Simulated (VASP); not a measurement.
# Gap of BiBrO, level by level, part 2 of 6

Aim: the band gap of BiBrO at many levels of theory on one cell, with the cost of each. LASPH is on for some levels and off for others; the table marks which. The start is a cell from a database of measured crystal structures.

VASP 6.6.1, plane waves and PAW; the level of theory is named at each step.

Still holding for the runs below: Spin-orbit coupling is off here; with elements this heavy it splits and shifts levels by tenths of an eV or more.

So far, least gap on mesh and path (eV): step 2 (bands, level LDA, k 4×4×2) 2.02.

The database entry behind the starting cell differs from later determinations by our own check (0.1 to 0.3 % short, probably kX units), so it need not match the best structure at ambient conditions.

## Step 3: Bands with PBEsol, k 4×4×2

This step: PBEsol; plane waves and PAW (Bi_d, Br, O) (VASP 6.6.1).

PBEsol restores the gradient expansion of exchange and is tuned for the cells of solids.

File INCAR:

```
SYSTEM = BiBrO
PREC = Accurate
ENCUT = 520
EDIFF = 1E-06
NELM = 100
ISMEAR = 0
SIGMA = 0.02
LREAL = .FALSE.
ALGO = Normal
GGA = PS
NBANDS = 44
LORBIT = 11
LWAVE = .FALSE.
LCHARG = .FALSE.
KPAR = 4
NCORE = 2
```

File POSCAR:

```
BiBrO
1.0
    3.9160000000      0.0000000000      0.0000000000
    0.0000000000      3.9160000000      0.0000000000
    0.0000000000      0.0000000000      8.0770000000
Bi Br O
2 2 2
Direct
    0.0000000000      0.5000000000      0.1540000000
    0.5000000000      0.0000000000      0.8460000000
    0.0000000000      0.5000000000      0.6530000000
    0.5000000000      0.0000000000      0.3470000000
    0.0000000000      0.0000000000      0.0000000000
    0.5000000000      0.5000000000      0.0000000000
```

File KPOINTS:

```
Automatic mesh
0
Gamma
4 4 2
0 0 0
```

File KPOINTS_OPT:

```
Line mode
16
Line-mode
Reciprocal
  0.00000000   0.00000000   0.00000000 GAMMA
  0.00000000   0.50000000   0.00000000 X

  0.00000000   0.50000000   0.00000000 X
  0.50000000   0.50000000   0.00000000 M

  0.50000000   0.50000000   0.00000000 M
  0.00000000   0.00000000   0.00000000 GAMMA

  0.00000000   0.00000000   0.00000000 GAMMA
  0.00000000   0.00000000   0.50000000 Z

  0.00000000   0.00000000   0.50000000 Z
  0.00000000   0.50000000   0.50000000 R

  0.00000000   0.50000000   0.50000000 R
  0.50000000   0.50000000   0.50000000 A

  0.50000000   0.50000000   0.50000000 A
  0.00000000   0.00000000   0.50000000 Z

  0.00000000   0.50000000   0.00000000 X
  0.00000000   0.50000000   0.50000000 R

  0.50000000   0.50000000   0.00000000 M
  0.50000000   0.50000000   0.50000000 A
```

PAW data sets: Bi_d, Br and O (PBE family, release 64).

Command:

```console
$ mpirun -np 8 vasp_std
```

Numbers of over 12 decimals in the logs are rounded to 6 here.

Output:

```text
[banner, memory and clock lines left out]
running    8 mpi-ranks, on    1 nodes
 distrk:  each k-point on    2 cores,    4 groups
 distr:  one band on    2 cores,    1 groups

 POSCAR found type information on POSCAR BiBrO
 POSCAR found :  3 types and       6 ions
 [... a notice as in an earlier step ...]

 LDA part: xc-table for (Slater+PW92), standard interpolation
 POSCAR, INCAR and KPOINTS ok, starting setup
 FFT: planning ... GRIDC
 FFT: planning ... GRID_SOFT
 FFT: planning ... GRID
 WAVECAR not read
 entering main loop
       N       E                     dE             d eps       ncg     rms          rms(c)
DAV:   1     0.621294743818E+03    0.62129E+03   -0.26379E+04  1056   0.142E+03
DAV:   2     0.581545835715E+02   -0.56314E+03   -0.53132E+03  1064   0.399E+02
DAV:   3    -0.291321550155E+02   -0.87287E+02   -0.84244E+02  1208   0.159E+02
DAV:   4    -0.334755700143E+02   -0.43434E+01   -0.43117E+01  1304   0.371E+01
DAV:   5    -0.336151930692E+02   -0.13962E+00   -0.13957E+00  1424   0.680E+00    0.117E+01
DAV:   6    -0.299687713725E+02    0.36464E+01   -0.10375E+01  1564   0.325E+01    0.516E+00
DAV:   7    -0.298003119830E+02    0.16846E+00   -0.26895E+00  1212   0.765E+00    0.297E+00
DAV:   8    -0.297833267456E+02    0.16985E-01   -0.45909E-01  1216   0.294E+00    0.108E+00
DAV:   9    -0.297757716254E+02    0.75551E-02   -0.27607E-02  1552   0.124E+00    0.370E-01
DAV:  10    -0.297759959402E+02   -0.22431E-03   -0.95897E-03  1312   0.657E-01    0.937E-02
DAV:  11    -0.297760410392E+02   -0.45099E-04   -0.71382E-04  1460   0.154E-01    0.360E-02
DAV:  12    -0.297760376977E+02    0.33415E-05   -0.10823E-04  1264   0.632E-02    0.116E-02
DAV:  13    -0.297760385074E+02   -0.80966E-06   -0.24107E-05  1448   0.253E-02    0.595E-03
DAV:  14    -0.297760379976E+02    0.50984E-06   -0.14449E-06   780   0.692E-03
   1 F= -.29776038E+02 E0= -.29776038E+02  d E =-.840522E-43
 Start KPOINTS_OPT (optional k-point list driver)
k-point batch [1-12\144]
       N       E                     dE             ncg
DAV:   1     0.287890196248E+04   -0.33876E+04     1056
DAV:   2    -0.382017351259E+04   -0.66991E+04     1080
DAV:   3    -0.488782313091E+04   -0.10676E+04     1252
DAV:   4    -0.494305578762E+04   -0.55233E+02     1264
DAV:   5    -0.494467706119E+04   -0.16213E+01     1340
DAV:   6    -0.494473493644E+04   -0.57875E-01     1428
DAV:   7    -0.494473679887E+04   -0.18624E-02     1420
DAV:   8    -0.494473681545E+04   -0.16578E-04     1412
DAV:   9    -0.494473681564E+04   -0.19640E-06      820
[...]
k-point batch [133-144\144]
       N       E                     dE             ncg
DAV:   1     0.248229317225E+04   -0.21464E+05     1056
DAV:   2    -0.410009334889E+04   -0.65824E+04     1088
DAV:   3    -0.505036006552E+04   -0.95027E+03     1276
DAV:   4    -0.509247668660E+04   -0.42117E+02     1232
DAV:   5    -0.509387463982E+04   -0.13980E+01     1568
DAV:   6    -0.509389325173E+04   -0.18612E-01     1376
DAV:   7    -0.509389378246E+04   -0.53073E-03     1568
DAV:   8    -0.509389378943E+04   -0.69652E-05     1320
DAV:   9    -0.509389378957E+04   -0.14610E-06      872
```

Elapsed: 65 s, on 8 MPI ranks of Intel Xeon Platinum 8259CL at 2.50GHz (Skylake/Cascade Lake), shared host; peak memory 1.6 GiB.

Parts of OUTCAR (step 3):

```text
 Found     12 irreducible k-points:

   NELECT =      56.0000    total number of electrons

 E-fermi :   4.2288

 k-point     1 :       0.0000    0.0000    0.0000
  band No.  band energies     occupation
    ...
     24       3.0750      2.00000
     25       3.0750      2.00000
     26       3.3450      2.00000
     27       3.3450      2.00000
     28       3.4179      2.00000
     29       6.4197      0.00000
     30       7.3554      0.00000
     31       9.0409      0.00000
     32       9.0409      0.00000
     33      10.7280      0.00000
    ...

 k-point     2 :       0.2500    0.0000    0.0000
  band No.  band energies     occupation
    ...
     24       3.2665      2.00000
     25       3.4957      2.00000
     26       3.5965      2.00000
     27       3.7922      2.00000
     28       3.9865      2.00000
     29       8.0000      0.00000
     30       8.2633      0.00000
     31       8.3082      0.00000
     32       8.8085      0.00000
     33       9.3675      0.00000
    ...

  Total        0.0043183      0.0043183      0.2254496      0.0000000      0.0000000      0.0000000
  in kB        0.0558589      0.0558589      2.9162485      0.0000000      0.0000000      0.0000000
  external PRESSURE =       1.0093221 kB  Pullay stress =       0.0000000 kB

 POSITION                                       TOTAL-FORCE (eV/Angst)
 -----------------------------------------------------------------------------------
      0.00000      1.95800      1.24386         0.000000     -0.000000      0.224979
      1.95800      0.00000      6.83314        -0.000000      0.000000     -0.224979
      0.00000      1.95800      5.27428         0.000000     -0.000000      0.131719
      1.95800      0.00000      2.80272         0.000000      0.000000     -0.131719
      0.00000      0.00000      0.00000         0.000000      0.000000      0.000000
      1.95800      1.95800      0.00000        -0.000000     -0.000000      0.000000
 -----------------------------------------------------------------------------------
    total drift:                                0.000000      0.000000      0.000000

  FREE ENERGIE OF THE ION-ELECTRON SYSTEM (eV)
  ---------------------------------------------------
  free  energy   TOTEN  =       -29.7760379976 eV

  energy  without entropy=      -29.7760379976  energy(sigma->0) =      -29.77603800

 total charge
# of ion       s       p       d       tot
------------------------------------------
    1        1.639   0.859  10.015  12.514
    2        1.639   0.859  10.015  12.514
    3        1.609   3.216   0.012   4.836
    4        1.609   3.216   0.012   4.836
    5        1.573   3.395   0.000   4.967
    6        1.573   3.395   0.000   4.967
--------------------------------------------------
tot          9.640  14.940  20.055  44.634

[... 9 parts as in an earlier step ...]

[... 5 further parts left out ...]
```

The PAW data sets were made with PBE, which is usual practice but a small mismatch for other functionals.

Numbers from this step:

```
free energy (TOTEN)               : -29.78 eV
Fermi energy                      : 4.229 eV
pressure                          : 0.1009 GPa
least gap on mesh and path        : 2.063 eV
least direct gap on mesh and path : 2.263 eV
```

Electronic bands along the path, in eV, zero at the valence-band top; v1 is the highest filled band, c1 the lowest empty one:

| point | v4 | v3 | v2 | v1 | c1 | c2 | c3 | c4 |
| --- | --- | --- | --- | --- | --- | --- | --- | --- |
| Γ | -1.09 | -0.82 | -0.82 | -0.74 | 2.26 | 3.19 | 4.88 | 4.88 |
| 0.47 of the way | -0.68 | -0.59 | -0.37 | -0.21 | 3.72 | 4.00 | 4.16 | 4.67 |
| X | -0.58 | -0.58 | -0.16 | -0.16 | 4.27 | 4.27 | 4.82 | 4.82 |
| 0.47 of the way | -1.00 | -1.00 | -0.95 | -0.95 | 4.00 | 4.00 | 4.87 | 4.87 |
| M | -1.05 | -1.05 | -0.82 | -0.82 | 3.26 | 3.26 | 5.03 | 5.03 |
| 0.53 of the way | -0.88 | -0.49 | -0.34 | -0.27 | 3.37 | 4.40 | 4.63 | 4.96 |
| Γ | -1.09 | -0.82 | -0.82 | -0.74 | 2.26 | 3.19 | 4.88 | 4.88 |
| 0.47 of the way | -1.08 | -0.65 | -0.65 | -0.50 | 2.14 | 2.87 | 4.80 | 4.80 |
| Z | -0.97 | -0.51 | -0.51 | -0.20 | 2.06 | 2.39 | 4.70 | 4.70 |
| 0.47 of the way | -0.99 | -0.50 | -0.46 | -0.30 | 3.47 | 3.76 | 4.72 | 4.76 |
| R | -0.59 | -0.59 | -0.12 | -0.12 | 4.08 | 4.08 | 4.87 | 4.87 |
| 0.47 of the way | -1.05 | -1.05 | -0.47 | -0.47 | 3.56 | 3.56 | 5.28 | 5.28 |
| A | -1.17 | -1.17 | -1.05 | -1.05 | 3.95 | 3.95 | 5.26 | 5.26 |
| 0.47 of the way | -1.25 | -1.15 | -0.44 | -0.27 | 2.94 | 4.36 | 5.05 | 5.18 |
| Z | -0.97 | -0.51 | -0.51 | -0.20 | 2.06 | 2.39 | 4.70 | 4.70 |
| jump to X | -0.58 | -0.58 | -0.16 | -0.16 | 4.27 | 4.27 | 4.82 | 4.82 |
| 0.53 of the way | -0.59 | -0.59 | -0.14 | -0.14 | 4.16 | 4.16 | 4.84 | 4.84 |
| R | -0.59 | -0.59 | -0.12 | -0.12 | 4.08 | 4.08 | 4.87 | 4.87 |
| jump to M | -1.05 | -1.05 | -0.82 | -0.82 | 3.26 | 3.26 | 5.03 | 5.03 |
| 0.47 of the way | -1.05 | -1.05 | -0.98 | -0.98 | 3.54 | 3.54 | 5.14 | 5.14 |
| A | -1.17 | -1.17 | -1.05 | -1.05 | 3.95 | 3.95 | 5.26 | 5.26 |

Of the projections kept (Bi, Br, O), the largest for each band there; the rest of the weight can lie on other orbitals:

| point | v4 | v3 | v2 | v1 | c1 | c2 | c3 | c4 |
| --- | --- | --- | --- | --- | --- | --- | --- | --- |
| Γ | Br 0.90 | Br 0.83 | Br 0.83 | Br 0.79 | Bi 0.78 | Bi 0.66 | Bi 0.71 | Bi 0.71 |
| X | Br 0.98 | Br 0.98 | Br 0.49 | Br 0.49 | Bi 0.52 | Bi 0.52 | Bi 0.76 | Bi 0.76 |
| M | O 0.98 | O 0.98 | Br 0.83 | Br 0.83 | Bi 0.66 | Bi 0.66 | Bi 0.64 | Bi 0.64 |
| Γ | Br 0.90 | Br 0.83 | Br 0.83 | Br 0.79 | Bi 0.78 | Bi 0.66 | Bi 0.71 | Bi 0.71 |
| Z | O 0.70 | Br 0.90 | Br 0.90 | Br 0.87 | Bi 0.75 | Bi 0.85 | Bi 0.75 | Bi 0.75 |
| R | Br 0.98 | Br 0.98 | Br 0.57 | Br 0.57 | Bi 0.55 | Bi 0.55 | Bi 0.75 | Bi 0.75 |

Force by atom:

| atom | x (eV/Å) | y (eV/Å) | z (eV/Å) | size |
| --- | --- | --- | --- | --- |
| Bi1 | 0.000 | 0.000 | 0.225 | 0.225 |
| Bi2 | 0.000 | 0.000 | -0.225 | 0.225 |
| Br3 | 0.000 | 0.000 | 0.132 | 0.132 |
| Br4 | 0.000 | 0.000 | -0.132 | 0.132 |
| O5 | 0.000 | 0.000 | 0.000 | 0.000 |
| O6 | 0.000 | 0.000 | 0.000 | 0.000 |

The gap is 2.06 eV, indirect. Against LDA that is +0.04 eV; the cost is about the same.

## Step 4: Bands with r2SCAN, k 4×4×2

This step: r2SCAN; plane waves and PAW (Bi_d, Br, O) (VASP 6.6.1).

r2SCAN adds the kinetic-energy density, costs more than a GGA and is run with LASPH.

INCAR: that of step 3 with these lines changed.

```diff
@@ -9,3 +9,4 @@
 ALGO = Normal
-GGA = PS
+METAGGA = R2SCAN
+LASPH = .TRUE.
 NBANDS = 44
```

POSCAR is that of step 3.

KPOINTS is that of step 3.

KPOINTS_OPT is that of step 3.

Command:

```console
$ mpirun -np 8 vasp_std
```

Output:

```text
[banner, memory and clock lines left out]
running    8 mpi-ranks, on    1 nodes
[...]
[... a notice as in an earlier step ...]

 LDA part: xc-table for (None), standard interpolation
 POSCAR, INCAR and KPOINTS ok, starting setup
[...]
entering main loop
       N       E                     dE             d eps       ncg     rms          rms(c)
DAV:   1     0.492277899203E+03    0.49228E+03   -0.26951E+04  1056   0.145E+03
DAV:   2    -0.870878023911E+02   -0.57937E+03   -0.54621E+03  1072   0.408E+02
DAV:   3    -0.176627616923E+03   -0.89540E+02   -0.86486E+02  1220   0.163E+02
DAV:   4    -0.181103188015E+03   -0.44756E+01   -0.44462E+01  1288   0.380E+01
[...]
DAV:  12    -0.162909284429E+03   -0.41630E-04   -0.30680E-04  1588   0.969E-02    0.269E-02
DAV:  13    -0.162909313551E+03   -0.29122E-04   -0.43393E-05  1148   0.438E-02    0.104E-02
DAV:  14    -0.162909313143E+03    0.40809E-06   -0.28093E-06  1148   0.102E-02
   1 F= -.16290931E+03 E0= -.16290931E+03  d E =-.566989E-13
 Start KPOINTS_OPT (optional k-point list driver)
k-point batch [1-12\144]
       N       E                     dE             ncg
DAV:   1     0.282266949864E+04   -0.34438E+04     1056
DAV:   2    -0.417576232293E+04   -0.69984E+04     1088
DAV:   3    -0.528307271916E+04   -0.11073E+04     1244
DAV:   4    -0.533869016075E+04   -0.55617E+02     1248
DAV:   5    -0.534048292859E+04   -0.17928E+01     1404
DAV:   6    -0.534053999664E+04   -0.57068E-01     1408
DAV:   7    -0.534054156392E+04   -0.15673E-02     1444
DAV:   8    -0.534054158380E+04   -0.19881E-04     1396
DAV:   9    -0.534054158403E+04   -0.23371E-06      836
[...]
k-point batch [133-144\144]
       N       E                     dE             ncg
DAV:   1     0.241049848100E+04   -0.21535E+05     1056
DAV:   2    -0.443953233172E+04   -0.68500E+04     1072
DAV:   3    -0.544282676853E+04   -0.10033E+04     1248
DAV:   4    -0.548684944017E+04   -0.44023E+02     1256
DAV:   5    -0.548844535856E+04   -0.15959E+01     1536
DAV:   6    -0.548846772271E+04   -0.22364E-01     1400
DAV:   7    -0.548846828084E+04   -0.55812E-03     1552
DAV:   8    -0.548846828990E+04   -0.90677E-05     1416
DAV:   9    -0.548846829008E+04   -0.17883E-06      840
```

Run time: 3 min. Hardware: 8 MPI ranks; peak memory 1.7 GiB.

From OUTCAR (step 4):

```text
  Total        1.4026289      1.4026289      1.2884787      0.0000000      0.0000000      0.0000000
  in kB       18.1433681     18.1433681     16.6668061      0.0000000      0.0000000      0.0000000
  external PRESSURE =      17.6511808 kB  Pullay stress =       0.0000000 kB

 POSITION                                       TOTAL-FORCE (eV/Angst)
 -----------------------------------------------------------------------------------
      0.00000      1.95800      1.24386        -0.000000      0.000000      0.173986
      1.95800      0.00000      6.83314         0.000000      0.000000     -0.173986
      0.00000      1.95800      5.27428        -0.000000      0.000000      0.085553
      1.95800      0.00000      2.80272         0.000000      0.000000     -0.085553
      0.00000      0.00000      0.00000         0.000000      0.000000      0.000000
      1.95800      1.95800      0.00000        -0.000000     -0.000000      0.000000
 -----------------------------------------------------------------------------------
    total drift:                                0.000000      0.000000      0.000000

  FREE ENERGIE OF THE ION-ELECTRON SYSTEM (eV)
  ---------------------------------------------------
  free  energy   TOTEN  =      -162.9093131428 eV

  energy  without entropy=     -162.9093131428  energy(sigma->0) =     -162.90931314

[... 2 parts as in an earlier step ...]

[... 1 further part left out ...]
[key lines of the parts left out:]
E-fermi :   3.9653
```

Electronic bands along the path, in eV, zero at the valence-band top; v1 is the highest filled band, c1 the lowest empty one:

| point | v4 | v3 | v2 | v1 | c1 | c2 | c3 | c4 |
| --- | --- | --- | --- | --- | --- | --- | --- | --- |
| Γ | -1.14 | -0.86 | -0.86 | -0.70 | 2.76 | 3.64 | 5.39 | 5.39 |
| 0.47 of the way | -0.73 | -0.58 | -0.42 | -0.23 | 4.22 | 4.49 | 4.69 | 5.17 |
| X | -0.64 | -0.64 | -0.16 | -0.16 | 4.82 | 4.82 | 5.32 | 5.32 |
| 0.47 of the way | -1.06 | -1.06 | -0.98 | -0.98 | 4.47 | 4.47 | 5.40 | 5.40 |
| M | -1.17 | -1.17 | -0.88 | -0.88 | 3.77 | 3.77 | 5.59 | 5.59 |
| 0.53 of the way | -0.95 | -0.51 | -0.39 | -0.28 | 3.86 | 4.88 | 5.17 | 5.48 |
| Γ | -1.14 | -0.86 | -0.86 | -0.70 | 2.76 | 3.64 | 5.39 | 5.39 |
| 0.47 of the way | -1.12 | -0.70 | -0.70 | -0.48 | 2.64 | 3.35 | 5.31 | 5.31 |
| Z | -1.02 | -0.56 | -0.56 | -0.22 | 2.54 | 2.96 | 5.22 | 5.22 |
| 0.47 of the way | -1.03 | -0.53 | -0.52 | -0.28 | 3.93 | 4.29 | 5.23 | 5.28 |
| R | -0.65 | -0.65 | -0.13 | -0.13 | 4.65 | 4.65 | 5.36 | 5.36 |
| 0.47 of the way | -1.11 | -1.11 | -0.51 | -0.51 | 4.06 | 4.06 | 5.80 | 5.80 |
| A | -1.21 | -1.21 | -1.17 | -1.17 | 4.43 | 4.43 | 5.79 | 5.79 |
| 0.47 of the way | -1.30 | -1.16 | -0.46 | -0.30 | 3.44 | 4.85 | 5.56 | 5.70 |
| Z | -1.02 | -0.56 | -0.56 | -0.22 | 2.54 | 2.96 | 5.22 | 5.22 |
| jump to X | -0.64 | -0.64 | -0.16 | -0.16 | 4.82 | 4.82 | 5.32 | 5.32 |
| 0.53 of the way | -0.65 | -0.65 | -0.15 | -0.15 | 4.73 | 4.73 | 5.34 | 5.34 |
| R | -0.65 | -0.65 | -0.13 | -0.13 | 4.65 | 4.65 | 5.36 | 5.36 |
| jump to M | -1.17 | -1.17 | -0.88 | -0.88 | 3.77 | 3.77 | 5.59 | 5.59 |
| 0.47 of the way | -1.17 | -1.17 | -1.02 | -1.02 | 4.03 | 4.03 | 5.69 | 5.69 |
| A | -1.21 | -1.21 | -1.17 | -1.17 | 4.43 | 4.43 | 5.79 | 5.79 |

Of the projections kept (Bi, Br, O), the largest for each band there; the rest of the weight can lie on other orbitals:

| point | v4 | v3 | v2 | v1 | c1 | c2 | c3 | c4 |
| --- | --- | --- | --- | --- | --- | --- | --- | --- |
| Γ | Br 0.91 | Br 0.86 | Br 0.86 | Br 0.81 | Bi 0.79 | Bi 0.70 | Bi 0.73 | Bi 0.73 |
| X | Br 0.98 | Br 0.98 | Br 0.50 | Br 0.50 | Bi 0.55 | Bi 0.55 | Bi 0.77 | Bi 0.77 |
| M | O 0.98 | O 0.98 | Br 0.83 | Br 0.83 | Bi 0.67 | Bi 0.67 | Bi 0.65 | Bi 0.65 |
| Γ | Br 0.91 | Br 0.86 | Br 0.86 | Br 0.81 | Bi 0.79 | Bi 0.70 | Bi 0.73 | Bi 0.73 |
| Z | O 0.71 | Br 0.91 | Br 0.91 | Br 0.88 | Bi 0.78 | Bi 0.86 | Bi 0.77 | Bi 0.77 |
| R | Br 0.98 | Br 0.98 | Br 0.57 | Br 0.57 | Bi 0.58 | Bi 0.58 | Bi 0.77 | Bi 0.77 |

The gap is 2.54 eV, indirect. Against LDA that is +0.52 eV; this run took 2.6 times the core time.

(Part 2 of 6 ends here.)

[Lines on the potential files, build, host, timing and source positions are cut from VASP's logs without a mark.]

[Logs are printed without paths, hosts, clocks, repeated set-up lines and the standing remarks that a program may print on its own settings, such as how far it seeks lower states.]

[Hosts, paths, dates, database ids (printed as entryN), source tags and the programs' standing remarks are cut or masked in the printed files.]

[A measured line is paired with the nearest computed mode of its activity, which favours agreement.]

[In band tables of VASP the shares of atoms and orbitals are scaled to a sum of 1 inside the atoms' spheres.]
